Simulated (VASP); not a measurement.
# CdAu (P4mm) in VASP: further runs

Runs on CdAu. Level: PBEsol. Tasks: single point.

Program: VASP 6.6.1. These are calculated values, not measurements. Logs are shortened: lines on timing, memory, paths and dates and some standing lists are left out, and cuts for length are marked.

### 1 The cell of the first run

The structure is tetragonal, space group P4mm (No. 99). Conventional cell: a = 3.340 Å, b = 3.340 Å, c = 3.340 Å, α = 90.00°, β = 90.00°, γ = 90.00°. Within 3.6 Å of Cd (site symmetry 4mm) lie 8 Au at 2.76 to 3.04 Å and 6 Cd at 3.34 Å. Au (site symmetry 4mm) has 8 Cd at 2.76 to 3.04 Å and 6 Au at 3.34 Å within 3.6 Å.

### 2 Single point, PBEsol (all Au atoms moved -0.250 Å, as atom 2 along Cartesian [0 0 1])

INCAR reads:

```
SYSTEM = CdAu
PREC     = Accurate       ! precision mode
ENCUT    = 520            ! plane-wave cutoff, eV
EDIFF    = 1E-7           ! SCF threshold, eV
ISMEAR   = 0              ! smearing method
SIGMA    = 0.15           ! smearing width, eV
LREAL    = .FALSE.        ! projectors in reciprocal space
LASPH    = .TRUE.         ! aspherical terms in the spheres
NELM     = 80             ! most SCF steps
ALGO     = Fast           ! electronic algorithm
ISIF     = 2              ! what is computed and relaxed
LWAVE    = .FALSE.        ! write WAVECAR
LCHARG   = .TRUE.         ! write CHGCAR
GGA      = PS             ! functional
LELF     = .TRUE.         ! ELF
LVHAR    = .TRUE.       
NBANDS   = 18             ! bands
```

KPOINTS reads:

```
regular mesh
0
G
  14 14 14
  0 0 0
```

POSCAR reads:

```
CdAu
1.0
    3.3400000000      0.0000000000      0.0000000000
    0.0000000000      3.3400000000      0.0000000000
    0.0000000000      0.0000000000      3.3400000000
Cd Au
1 1
Direct
    0.5000000000      0.5000000000      0.5000000000
    0.0000000000      0.0000000000     -0.0748502994
```

Potentials or basis: VASP PAW PBE potentials, release 64 (Cd, Au).

On the command line:

```
$ cat potpaw_PBE.64/Cd/POTCAR potpaw_PBE.64/Au/POTCAR > POTCAR
$ mpirun -np 1 vasp_std > vasp.out
```

OUTCAR:

```text
SYSTEM = CdAu
   PREC = Accurate
   ENCUT = 520
   EDIFF = 1E-7
   ISMEAR = 0
   LREAL = .FALSE.
   LASPH = .TRUE.
   NELM = 80
   ISIF = 2
   GGA = PS

 ion  position               nearest neighbor table
   1  0.500  0.500  0.500-   2 2.76   2 2.76   2 2.76   2 2.76   2 3.04   2 3.04   2 3.04   2 3.04

   2  0.000  0.000  0.925-   1 2.76   1 2.76   1 2.76   1 2.76   1 3.04   1 3.04   1 3.04   1 3.04

  LATTYP: Found a simple cubic cell.
 ALAT       =     3.3400000000

  Lattice vectors:

 A1 = (   3.3400000000,   0.0000000000,   0.0000000000)
 A2 = (   0.0000000000,   3.3400000000,   0.0000000000)
 A3 = (   0.0000000000,   0.0000000000,   3.3400000000)

Analysis of symmetry for initial positions (statically):
=====================================================================
 Subroutine PRICEL returns:
 Original cell was already a primitive cell.

 Routine SETGRP: Setting up the symmetry group for a
 simple cubic supercell.

 Subroutine GETGRP returns: Found  8 space group operations
 (whereof  8 operations were pure point group operations)
 out of a pool of 48 trial point group operations.

The static configuration has the point symmetry C_4v.

Analysis of symmetry for dynamics (positions and initial velocities):
=====================================================================
 Subroutine PRICEL returns:
 Original cell was already a primitive cell.

 Routine SETGRP: Setting up the symmetry group for a
 simple cubic supercell.

 Subroutine GETGRP returns: Found  8 space group operations
 (whereof  8 operations were pure point group operations)
 out of a pool of 48 trial point group operations.

The dynamic configuration has the point symmetry C_4v.

 Subroutine INISYM returns: Found  8 space group operations
 (whereof  8 operations are pure point group operations),
 and found     1 'primitive' translations

----------------------------------------------------------------------------------------

                                     Primitive cell

  volume of cell :      37.2597

  direct lattice vectors                    reciprocal lattice vectors
     3.340000000  0.000000000  0.000000000     0.299401198  0.000000000  0.000000000
     0.000000000  3.340000000  0.000000000     0.000000000  0.299401198  0.000000000
     0.000000000  0.000000000  3.340000000     0.000000000  0.000000000  0.299401198

  length of vectors
     3.340000000  3.340000000  3.340000000     0.299401198  0.299401198  0.299401198

[... 75 lines left out ...]
   LNONCOLLINEAR =      F non collinear calculations
   LSORBIT =      F    spin-orbit coupling
   LASPH  =      T    aspherical Exc in radial PAW
   ENCUT  =  520.0 eV  38.22 Ry    6.18 a.u.   6.21  6.21  6.21*2*pi/ulx,y,z
   NELM   =     80;   NELMIN=  2; NELMDL= -5     # of ELM steps
   EDIFF  = 0.1E-06   stopping-criterion for ELM
   LREAL  =      F    real-space projection
   EDIFFG = 0.1E-05   stopping-criterion for IOM
   NSW    =      0    number of steps for IOM
   IBRION =     -1    ionic relax: 0-MD 1-quasi-New 2-CG
   NFREE  =      0    steps in history (QN), initial steepest desc. (CG)
   ISIF   =      2    stress and relaxation
   ISYM   =      2    0-nonsym 1-usesym 2-fastsym
   POTIM  = 0.5000    time-step for ionic-motion
   TEBEG  =    0.0;   TEEND  =   0.0 temperature during run
   PSTRESS=    0.0 pullay stress
   NELECT =      23.0000    total number of electrons
   NUPDOWN=      -1.0000    fix difference up-down
   EMIN   =  10.00;   EMAX   =-10.00  energy-range for DOS
   EFERMI =   0.00;   METHOD = LEGACY
   ISMEAR =     0;   SIGMA  =   0.15  broadening in eV -4-tet -1-fermi 0-gaus
   EFERMI_NEDOS =   21; number of points for ismear=-14 and -15
   IALGO  =     68    algorithm
   IMIX   =      4    mixing-type and parameters
     AMIX     =   0.40;   BMIX     =  1.00
     AMIX_MAG =   1.60;   BMIX_MAG =  1.00
  volume/ion in A,a.u.               =      18.63       125.72
  Fermi-wavevector in a.u.,A,eV,Ry     =   1.393919  2.634126 26.436271  1.943011
  Thomas-Fermi vector in A             =   2.517519
   LORBIT       =      0    0 simple, 1 ext, 2 COOP (PROOUT), +10 PAW based schemes
   GGA     = PS    functional components
   LHFCALC =     F    Hartree Fock is set to
   AEXX    =    0.0000 exact exchange contribution
   IVDW    =     0    specifies the selected vdW correction
   LEPSILON=     F    determine dielectric tensor
   LRPA    =     F    only Hartree local field effects (RPA)
 non-spin polarized calculation
 RMM-DIIS sequential band-by-band and
 Gauss-broadening in eV      SIGMA  =   0.15
  energy-cutoff  :      520.00
  volume of cell :       37.26
 maximum number of plane-waves:      1024
 NGX is ok and might be reduce to    28
   NGX = 13   NGY = 13   NGZ = 13

 number of electron      23.0000001 magnetization

 Free energy of the ion-electron system (eV)
  ---------------------------------------------------
  ext. energy  EPLUGINS =         0.00000000
  ---------------------------------------------------
  free energy    TOTEN  =        -5.35189071 eV

  energy without entropy =       -5.34509941  energy(sigma->0) =       -5.34849506

 E-fermi :   5.9741     XC(G=0): -12.1770

 val. band max:        5.9709010791   @ k =   0.5000   0.3571   0.2857
 cond. band min:       5.9749628299   @ k =   0.2857   0.5000   0.3571
 fundamental gap:      0.0040617507
 Fermi energy:         5.9740875852

 k-point     1 :       0.0000    0.0000    0.0000
  band No.  band energies     occupation
      1      -3.6701      2.00000
      2      -3.4560      2.00000
      3      -3.3860      2.00000
      4      -2.7399      2.00000
      5      -2.6667      2.00000
      6      -2.6667      2.00000
[... 481 lines left out ...]
      5      -2.6302      2.00000
      6      -2.1985      2.00000
[... 10 lines left out ...]
     17      19.0871      0.00000
     18      20.8379      0.00000

 [... further k-points ...]
[... 5 lines left out ...]
  --------------------------------------------------------------------------------------
  -------------------------------------------------------------------------------------
  Total        0.4237913      0.4237913     -0.1694868      0.0000000      0.0000000      0.0000000
  in kB       18.2231382     18.2231382     -7.2879770      0.0000000      0.0000000      0.0000000
  external PRESSURE =       9.7194331 kB  Pullay stress =       0.0000000 kB

 VOLUME and BASIS-vectors are now :
 -----------------------------------------------------------------------------
  energy-cutoff  :      520.00
  volume of cell :       37.26
      direct lattice vectors                 reciprocal lattice vectors
     3.340000000  0.000000000  0.000000000     0.299401198  0.000000000  0.000000000
     0.000000000  3.340000000  0.000000000     0.000000000  0.299401198  0.000000000
     0.000000000  0.000000000  3.340000000     0.000000000  0.000000000  0.299401198

 POSITION                                       TOTAL-FORCE (eV/Angst)
 -----------------------------------------------------------------------------------
      1.67000      1.67000      1.67000         0.000000      0.000000     -0.902704
      0.00000      0.00000      3.09000        -0.000000     -0.000000      0.902704
 -----------------------------------------------------------------------------------
    total drift:                                0.000000      0.000000      0.000030

  FREE ENERGIE OF THE ION-ELECTRON SYSTEM (eV)
  ---------------------------------------------------
  free  energy   TOTEN  =        -5.3518907078 eV

  energy  without entropy=       -5.3450994148  energy(sigma->0) =       -5.34849506
```

Run time: 75 s. Hardware: 1 thread of Intel Xeon 6975P-C (Granite Rapids), shared host; peak memory 0.31 GiB.

What came out:

| Property | Result |
| --- | --- |
| Free energy | -5.3519 eV |
| Pressure | 1.0 GPa |
| Largest force | 0.903 eV/Å |

Forces on the atoms (eV/Å):
```
Cd   0.000  0.000 -0.903
Au   0.000  0.000  0.903
```

Caveat: the cell differs from its parent crystal (all Au atoms moved -0.250 Å, as atom 2 along Cartesian [0 0 1]); the PAW data sets were made with another functional, which shifts forces and pressure a little; spin-orbit coupling is left out, which moves the levels of the heavy elements.

### 3 Single point, PBEsol (all Au atoms moved +0.438 Å, as atom 2 along Cartesian [0 0 1])

INCAR reads:

```
SYSTEM = CdAu
PREC = Accurate
ENCUT = 520
EDIFF = 1E-7
ISMEAR = 0
SIGMA = 0.15
LREAL = .FALSE.
LASPH = .TRUE.
NELM = 60
ALGO = Fast
ISIF = 2
LWAVE = .FALSE.
LCHARG = .FALSE.
GGA = PS
NBANDS = 18
```

KPOINTS reads:

```
Automatic mesh
0
G
  14 14 14
  0 0 0
```

Changes to POSCAR since step 2:

```diff
@@ -9,2 +9,2 @@
     0.5000000000      0.5000000000      0.5000000000
-    0.0000000000      0.0000000000     -0.0748502994
+    0.0000000000      0.0000000000      0.1309880240
```

Potentials or basis: VASP PAW PBE potentials, release 64 (Cd, Au).

On the command line:

```
$ cat potpaw_PBE.64/Cd/POTCAR potpaw_PBE.64/Au/POTCAR > POTCAR
$ mpirun -np 1 vasp_std > vasp.out
```

OUTCAR:

```text
SYSTEM = CdAu
   PREC = Accurate
   ENCUT = 520
   EDIFF = 1E-7
   ISMEAR = 0
   LREAL = .FALSE.
   LASPH = .TRUE.
   NELM = 60
   ISIF = 2
   GGA = PS

 ion  position               nearest neighbor table
   1  0.500  0.500  0.500-   2 2.66   2 2.66   2 2.66   2 2.66   2 3.17   2 3.17   2 3.17   2 3.17

   2  0.000  0.000  0.131-   1 2.66   1 2.66   1 2.66   1 2.66   1 3.17   1 3.17   1 3.17   1 3.17

  LATTYP: Found a simple cubic cell.
 ALAT       =     3.3400000000

  Lattice vectors:

 A1 = (   3.3400000000,   0.0000000000,   0.0000000000)
 A2 = (   0.0000000000,   3.3400000000,   0.0000000000)
 A3 = (   0.0000000000,   0.0000000000,   3.3400000000)

Analysis of symmetry for initial positions (statically):
=====================================================================
 Subroutine PRICEL returns:
 Original cell was already a primitive cell.

 Routine SETGRP: Setting up the symmetry group for a
 simple cubic supercell.

 Subroutine GETGRP returns: Found  8 space group operations
 (whereof  8 operations were pure point group operations)
 out of a pool of 48 trial point group operations.

[... 158 lines left out ...]
  ext. energy  EPLUGINS =         0.00000000
  ---------------------------------------------------
  free energy    TOTEN  =        -5.12019499 eV

  energy without entropy =       -5.11429535  energy(sigma->0) =       -5.11724517

 E-fermi :   5.9819     XC(G=0): -12.1473

 val. band max:        5.9646880250   @ k =   0.3571   0.2857   0.0714
 cond. band min:       6.0009955784   @ k =   0.2857   0.0714   0.0714
 fundamental gap:      0.0363075534
 Fermi energy:         5.9818781608

 k-point     1 :       0.0000    0.0000    0.0000
  band No.  band energies     occupation
      1      -3.7185      2.00000
      2      -3.5857      2.00000
      3      -3.3515      2.00000
      4      -2.9067      2.00000
      5      -2.6683      2.00000
      6      -2.6683      2.00000
[... 481 lines left out ...]
      5      -2.6977      2.00000
      6      -2.1983      2.00000
[... 10 lines left out ...]
     17      19.0572      0.00000
     18      21.2040      0.00000

 [... further k-points ...]
[... 5 lines left out ...]
  --------------------------------------------------------------------------------------
  -------------------------------------------------------------------------------------
  Total        2.0987966      2.0987966      0.2303563      0.0000000      0.0000000     -0.0000000
  in kB       90.2488205     90.2488205      9.9053833      0.0000000      0.0000000     -0.0000000
  external PRESSURE =      63.4676747 kB  Pullay stress =       0.0000000 kB

 VOLUME and BASIS-vectors are now :
 -----------------------------------------------------------------------------
  energy-cutoff  :      520.00
  volume of cell :       37.26
      direct lattice vectors                 reciprocal lattice vectors
     3.340000000  0.000000000  0.000000000     0.299401198  0.000000000  0.000000000
     0.000000000  3.340000000  0.000000000     0.000000000  0.299401198  0.000000000
     0.000000000  0.000000000  3.340000000     0.000000000  0.000000000  0.299401198

 POSITION                                       TOTAL-FORCE (eV/Angst)
 -----------------------------------------------------------------------------------
      1.67000      1.67000      1.67000         0.000000      0.000000      1.567064
      0.00000      0.00000      0.43750         0.000000     -0.000000     -1.567064
 -----------------------------------------------------------------------------------
    total drift:                                0.000000      0.000000      0.000229

  FREE ENERGIE OF THE ION-ELECTRON SYSTEM (eV)
  ---------------------------------------------------
  free  energy   TOTEN  =        -5.1201949866 eV

  energy  without entropy=       -5.1142953543  energy(sigma->0) =       -5.11724517
```

OSZICAR:

```text
N       E                     dE             d eps       ncg     rms          rms(c)
DAV:   1     0.149184874383E+03    0.14918E+03   -0.11735E+04 10368   0.122E+03
DAV:   2    -0.237147299333E+01   -0.15156E+03   -0.14575E+03 10780   0.309E+02
DAV:   3    -0.554912682842E+01   -0.31777E+01   -0.31687E+01 11776   0.504E+01
DAV:   4    -0.555951472363E+01   -0.10388E-01   -0.10387E-01 10952   0.264E+00
DAV:   5    -0.555959782754E+01   -0.83104E-04   -0.83103E-04 11142   0.259E-01    0.973E+00
RMM:   6    -0.516220793161E+01    0.39739E+00   -0.81679E-01 10381   0.700E+00    0.606E+00
RMM:   7    -0.512606901464E+01    0.36139E-01   -0.67628E-02 10656   0.204E+00    0.308E+00
RMM:   8    -0.512035185330E+01    0.57172E-02   -0.10863E-02 10805   0.101E+00    0.169E-01
RMM:   9    -0.512021905000E+01    0.13280E-03   -0.95796E-04 11089   0.248E-01    0.112E-01
RMM:  10    -0.512019716826E+01    0.21882E-04   -0.25068E-04 11255   0.130E-01    0.482E-02
RMM:  11    -0.512019441018E+01    0.27581E-05   -0.49438E-05 11352   0.625E-02    0.149E-02
RMM:  12    -0.512019496644E+01   -0.55626E-06   -0.88601E-06 11420   0.215E-02    0.542E-03
RMM:  13    -0.512019498940E+01   -0.22963E-07   -0.17247E-06 11102   0.978E-03    0.475E-03
RMM:  14    -0.512019498657E+01    0.28267E-08   -0.52430E-07  9081   0.541E-03
   1 F= -.51201950E+01 E0= -.51172452E+01  d E =-.589963E-02
```

stdout:

```text
POSCAR found type information on POSCAR CdAu
 POSCAR found :  2 types and       2 ions
 scaLAPACK will be used
 -----------------------------------------------------------------------------
|                                                                             |
|                                                                             |
|     You enforced a specific xc type in the INCAR file but a different       |
|     I HOPE YOU KNOW WHAT YOU ARE DOING!                                     |
|                                                                             |
 -----------------------------------------------------------------------------

 LDA part: xc-table for (Slater+PW92), standard interpolation
 POSCAR, INCAR and KPOINTS ok, starting setup
 FFT: planning ... GRIDC
 FFT: planning ... GRID_SOFT
 FFT: planning ... GRID
 WAVECAR not read
 entering main loop
```

It took 70 s on 1 thread of Intel Xeon 6975P-C (Granite Rapids), shared host; peak memory 0.31 GiB.

What came out:

| Property | Result |
| --- | --- |
| Free energy | -5.1202 eV |
| Pressure | 6.3 GPa |
| Largest force | 1.567 eV/Å |

Forces on the atoms (eV/Å):
```
Cd   0.000  0.000  1.567
Au   0.000  0.000 -1.567
```

Caveat: the cell differs from its parent crystal (all Au atoms moved +0.438 Å, as atom 2 along Cartesian [0 0 1]); the PAW data sets were made with another functional, which shifts forces and pressure a little; spin-orbit coupling is left out, which moves the levels of the heavy elements.
